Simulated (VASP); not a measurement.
# HoFe2Ge2 (I4/mmm) in VASP: reference runs

Reference runs on HoFe2Ge2: the cell as given.

Program: VASP 6.6.1. These are calculated values, not measurements. Logs are shortened: lines on timing, memory, paths and dates and some standing lists are left out, and cuts for length are marked.

### Step 1. The structure

It takes space group I4/mmm (No. 139, tetragonal). The conventional cell has a = 3.897 Å, b = 3.897 Å, c = 10.853 Å, α = 90.00°, β = 90.00°, γ = 90.00°. Ho (site symmetry 4/mmm) has 8 Ge at 3.02 Å and 8 Fe at 3.34 Å as nearest neighbours. Ge (site symmetry 4mm) has 4 Fe at 2.45 Å and 1 Ge at 2.47 Å as nearest neighbours. Around Fe (site symmetry -4m2) lie 4 Ge at 2.45 Å and 4 Fe at 2.76 Å.

The cell is a database's computed one.

### Step 2. Single point, PBE, collinear spin, ferromagnetic start

File INCAR:

```
SYSTEM = HoFe2Ge2
  ALGO = Normal
  EDIFF = 1E-7
  ENCUT = 520
  GGA = PE
  ISIF = 2
  ISMEAR = -1
  ISPIN = 2
  LASPH = .TRUE.
  LCHARG = .FALSE.
  LMAXMIX = 6
  LORBIT = 11
  LREAL = .FALSE.
  LWAVE = .FALSE.
  MAGMOM = 4 0 0 3 3
  NBANDS = 44
  NELM = 150
  PREC = Accurate
  SIGMA = 0.05
```

File KPOINTS:

```
k-points
0
G
  10 10 10
  0 0 0
```

File POSCAR:

```
HoFe2Ge2
1.0
   -1.9485778100      1.9485778100      5.4267382100
    1.9485778100     -1.9485778100      5.4267382100
    1.9485778100      1.9485778100     -5.4267382100
Ho Ge Fe
1 2 2
Direct
    0.0000000000      0.0000000000      0.0000000000
    0.3862244100      0.3862244100      0.0000000000
    0.6137755900      0.6137755900      0.0000000000
    0.2500000000      0.7500000000      0.5000000000
    0.7500000000      0.2500000000      0.5000000000
```

Potentials or basis: VASP PAW PBE potentials, release 64 (Ho, Ge_d, Fe).

Started as:

```console
$ cat potpaw_PBE.64/Ho/POTCAR potpaw_PBE.64/Ge_d/POTCAR potpaw_PBE.64/Fe/POTCAR > POTCAR
$ mpirun -np 1 vasp_std > vasp.out
```

OUTCAR:

```text
SYSTEM = HoFe2Ge2
   EDIFF = 1E-7
   ENCUT = 520
   GGA = PE
   ISIF = 2
   ISMEAR = -1
   ISPIN = 2
   LASPH = .TRUE.
   LORBIT = 11
   LREAL = .FALSE.
   NELM = 150
   PREC = Accurate

 ion  position               nearest neighbor table
   1  0.000  0.000  0.000-   3 3.02   3 3.02   3 3.02   2 3.02   3 3.02   2 3.02   2 3.02   2 3.02
                             5 3.34   5 3.34   4 3.34   4 3.34   5 3.34   4 3.34   4 3.34   5 3.34
   2  0.386  0.386  0.000-   4 2.45   5 2.45   4 2.45   5 2.45   3 2.47   1 3.02   1 3.02   1 3.02
                             1 3.02
   3  0.614  0.614  0.000-   4 2.45   5 2.45   4 2.45   5 2.45   2 2.47   1 3.02   1 3.02   1 3.02
                             1 3.02
   4  0.250  0.750  0.500-   2 2.45   3 2.45   2 2.45   3 2.45   5 2.76   5 2.76   5 2.76   5 2.76
                             1 3.34   1 3.34   1 3.34   1 3.34
   5  0.750  0.250  0.500-   2 2.45   3 2.45   2 2.45   3 2.45   4 2.76   4 2.76   4 2.76   4 2.76
                             1 3.34   1 3.34   1 3.34   1 3.34

  LATTYP: Found a body centered tetragonal cell.
 ALAT       =     3.8971556200
 C/A-ratio  =     2.7849738318

  Lattice vectors:

 A1 = (  -1.9485778100,   1.9485778100,   5.4267382100)
 A2 = (   1.9485778100,  -1.9485778100,   5.4267382100)
 A3 = (   1.9485778100,   1.9485778100,  -5.4267382100)

Analysis of symmetry for initial positions (statically):
=====================================================================
 Subroutine PRICEL returns:
 Original cell was already a primitive cell.

 Routine SETGRP: Setting up the symmetry group for a
 body centered tetragonal supercell.

 Subroutine GETGRP returns: Found 16 space group operations
 (whereof 16 operations were pure point group operations)
 out of a pool of 16 trial point group operations.

The static configuration has the point symmetry D_4h.

Analysis of symmetry for dynamics (positions and initial velocities):
=====================================================================
 Subroutine PRICEL returns:
 Original cell was already a primitive cell.

 Routine SETGRP: Setting up the symmetry group for a
 body centered tetragonal supercell.

 Subroutine GETGRP returns: Found 16 space group operations
 (whereof 16 operations were pure point group operations)
 out of a pool of 16 trial point group operations.

The dynamic configuration has the point symmetry D_4h.

Analysis of structural, dynamic, and magnetic symmetry:
[... 153 lines left out ...]
   NGX = 23   NGY = 23   NGZ = 23

 number of electron      65.0000000 magnetization      10.0000000

 number of electron      64.9999997 magnetization       8.1827794

 Free energy of the ion-electron system (eV)
  ---------------------------------------------------
  ext. energy  EPLUGINS =         0.00000000
  ---------------------------------------------------
  free energy    TOTEN  =       -34.09638750 eV

  energy without entropy =      -34.03212777  energy(sigma->0) =      -34.06425763

 E-fermi :   5.7730     XC(G=0): -11.9144

 val. band max:        5.7721678139   @ k =  -0.2000   0.5000   0.1000
 cond. band min:       5.7730810470   @ k =  -0.3000   0.1000   0.0000
 fundamental gap:      0.0009132331
 Fermi energy:         5.7729782405

 spin component 1

 k-point     1 :       0.0000    0.0000    0.0000
  band No.  band energies     occupation
      1     -42.4429      1.00000
      2     -18.5266      1.00000
      3     -18.4686      1.00000
      4     -18.4686      1.00000
      5     -18.3746      1.00000
      6     -18.3652      1.00000
[... 1117 lines left out ...]
     43      11.1504      0.00000
     44      11.7840      0.00000

 [... further k-points ...]

 spin component 2

 k-point     1 :       0.0000    0.0000    0.0000
  band No.  band energies     occupation
      1     -40.8008      1.00000
      2     -18.5406      1.00000
      3     -18.4671      1.00000
      4     -18.4671      1.00000
      5     -18.3827      1.00000
      6     -18.3753      1.00000
[... 1117 lines left out ...]
     43      11.6759      0.00000
     44      12.2793      0.00000

 [... further k-points ...]

------------------------ aborting loop because EDIFF is reached ----------------------------------------

  FORCE on cell =-STRESS in cart. coord.  units (eV):
  Direction    XX          YY          ZZ          XY          YZ          ZX
  --------------------------------------------------------------------------------------
  -------------------------------------------------------------------------------------
  Total        0.9036253      0.9036253     -0.0278425      0.0000000      0.0000000      0.0000000
  in kB       17.5656645     17.5656645     -0.5412332      0.0000000      0.0000000      0.0000000
  external PRESSURE =      11.5300319 kB  Pullay stress =       0.0000000 kB

 VOLUME and BASIS-vectors are now :
 -----------------------------------------------------------------------------
  energy-cutoff  :      520.00
  volume of cell :       82.42
      direct lattice vectors                 reciprocal lattice vectors
    -1.948577810  1.948577810  5.426738210     0.000000000  0.256597400  0.092136377
     1.948577810 -1.948577810  5.426738210     0.256597400  0.000000000  0.092136377
     1.948577810  1.948577810 -5.426738210     0.256597400  0.256597400  0.000000000

 POSITION                                       TOTAL-FORCE (eV/Angst)
 -----------------------------------------------------------------------------------
      0.00000      0.00000      0.00000         0.000000      0.000000      0.000000
      0.00000      0.00000      4.19188        -0.000000     -0.000000     -0.535029
      0.00000      0.00000      6.66160         0.000000      0.000000      0.535029
      1.94858     -0.00000      2.71337         0.000000      0.000000      0.000000
     -0.00000      1.94858      2.71337         0.000000      0.000000      0.000000
 -----------------------------------------------------------------------------------
    total drift:                               -0.000000     -0.000000      0.000000

  FREE ENERGIE OF THE ION-ELECTRON SYSTEM (eV)
  ---------------------------------------------------
  free  energy   TOTEN  =       -34.0963874984 eV

  energy  without entropy=      -34.0321277707  energy(sigma->0) =      -34.06425763

 total charge

# of ion       s       p       d       f       tot
--------------------------------------------------
    1        2.057   5.752   0.496  10.207  18.512
    2        1.113   1.369  10.061   0.000  12.543
    3        1.113   1.369  10.061   0.000  12.543
    4        0.397   0.462   6.250   0.000   7.109
    5        0.397   0.462   6.250   0.000   7.109
--------------------------------------------------
tot          5.078   9.414  33.117  10.207  57.815

 magnetization (x)

# of ion       s       p       d       f       tot
--------------------------------------------------
    1        0.000  -0.027   0.045   3.614   3.633
    2       -0.007  -0.059   0.007   0.000  -0.058
    3       -0.007  -0.059   0.007   0.000  -0.058
    4        0.012   0.007   2.262   0.000   2.282
    5        0.012   0.007   2.262   0.000   2.282
--------------------------------------------------
tot          0.011  -0.130   4.584   3.614   8.080
```

OSZICAR:

```text
N       E                     dE             d eps       ncg     rms          rms(c)
DAV:   1     0.563915163263E+03    0.56392E+03   -0.26186E+04 25136   0.647E+03
DAV:   2     0.985995872168E+02   -0.46532E+03   -0.42966E+03 21788   0.936E+02
[... 34 lines left out ...]
DAV:  37    -0.340963413836E+02   -0.15728E-03   -0.17222E-04 29060   0.488E-01    0.652E-01
DAV:  38    -0.340963893270E+02   -0.47943E-04   -0.11723E-04 35100   0.337E-01    0.364E-01
DAV:  39    -0.340963774028E+02    0.11924E-04   -0.11069E-04 32068   0.293E-01    0.190E-01
DAV:  40    -0.340963860665E+02   -0.86636E-05   -0.45363E-05 34372   0.172E-01    0.899E-02
DAV:  41    -0.340963874750E+02   -0.14085E-05   -0.82325E-06 29240   0.206E-02    0.808E-02
DAV:  42    -0.340963874984E+02   -0.23352E-07   -0.62431E-07 22224   0.646E-03
   1 F= -.34096387E+02 E0= -.34064258E+02  d E =-.642597E-01  mag=     8.1828
```

Run time: 38 min. Hardware: 1 thread of Intel Xeon Platinum 8559C (Emerald Rapids), shared host; peak memory 0.83 GiB.

Results:

```
Free energy                                           : -34.0964 eV
Pressure                                              : 1.2 GPa
Largest force                                         : 0.535 eV/Å
Band gap on the k mesh                                : none (metal or under the smearing width)
Net moment                                            : 8.18 μB per cell
Site moments                                          : Ho +3.63; Ge -0.06; Fe +2.28 μB
Valence electrons inside the program's atomic spheres : Ho 18.51; Ge 12.54; Fe 7.11
```

Forces on the atoms (eV/Å):
```
Ho   0.000  0.000  0.000
Ge   0.000  0.000 -0.535
Ge   0.000  0.000  0.535
Fe   0.000  0.000  0.000
Fe   0.000  0.000  0.000
```

Levels at points of the mesh, in eV from the Fermi level:
Spin up:
```
           k point  band 35  band 36  band 37  band 38  band 39  band 40
(0.00, 0.00, 0.00)    -0.63    -0.63    -0.24     1.79     1.79     3.58
(0.50, 0.00, 0.00)    -1.80    -0.38     0.81     0.81     3.05     3.27
(0.50, 0.50, 0.00)    -1.78    -1.77    -0.32    -0.15     2.02     3.39
(0.50, 0.50, 0.50)    -0.50    -0.50     0.56     2.13     2.44     2.44
```
Spin down:
```
           k point  band 24  band 25  band 26  band 27  band 28  band 29  band 30  band 31  band 32  band 33
(0.00, 0.00, 0.00)    -0.97    -0.91    -0.91    -0.53     0.03     0.08     0.17     0.17     0.29     0.56
(0.50, 0.00, 0.00)    -0.90    -0.78    -0.73    -0.47    -0.25    -0.09    -0.04     0.09     0.14     0.17
(0.50, 0.50, 0.00)    -1.09    -1.05    -0.87    -0.86    -0.74     0.07     0.08     0.27     0.33     0.37
(0.50, 0.50, 0.50)    -1.19    -0.84    -0.84    -0.83    -0.72     0.20     0.20     0.30     0.66     0.95
```

Caveat: the magnetic or orbital state may not be the lowest; spin-orbit coupling is left out, which moves the levels of the heavy elements; without U or exact exchange the f levels are misplaced, which can shift volumes.
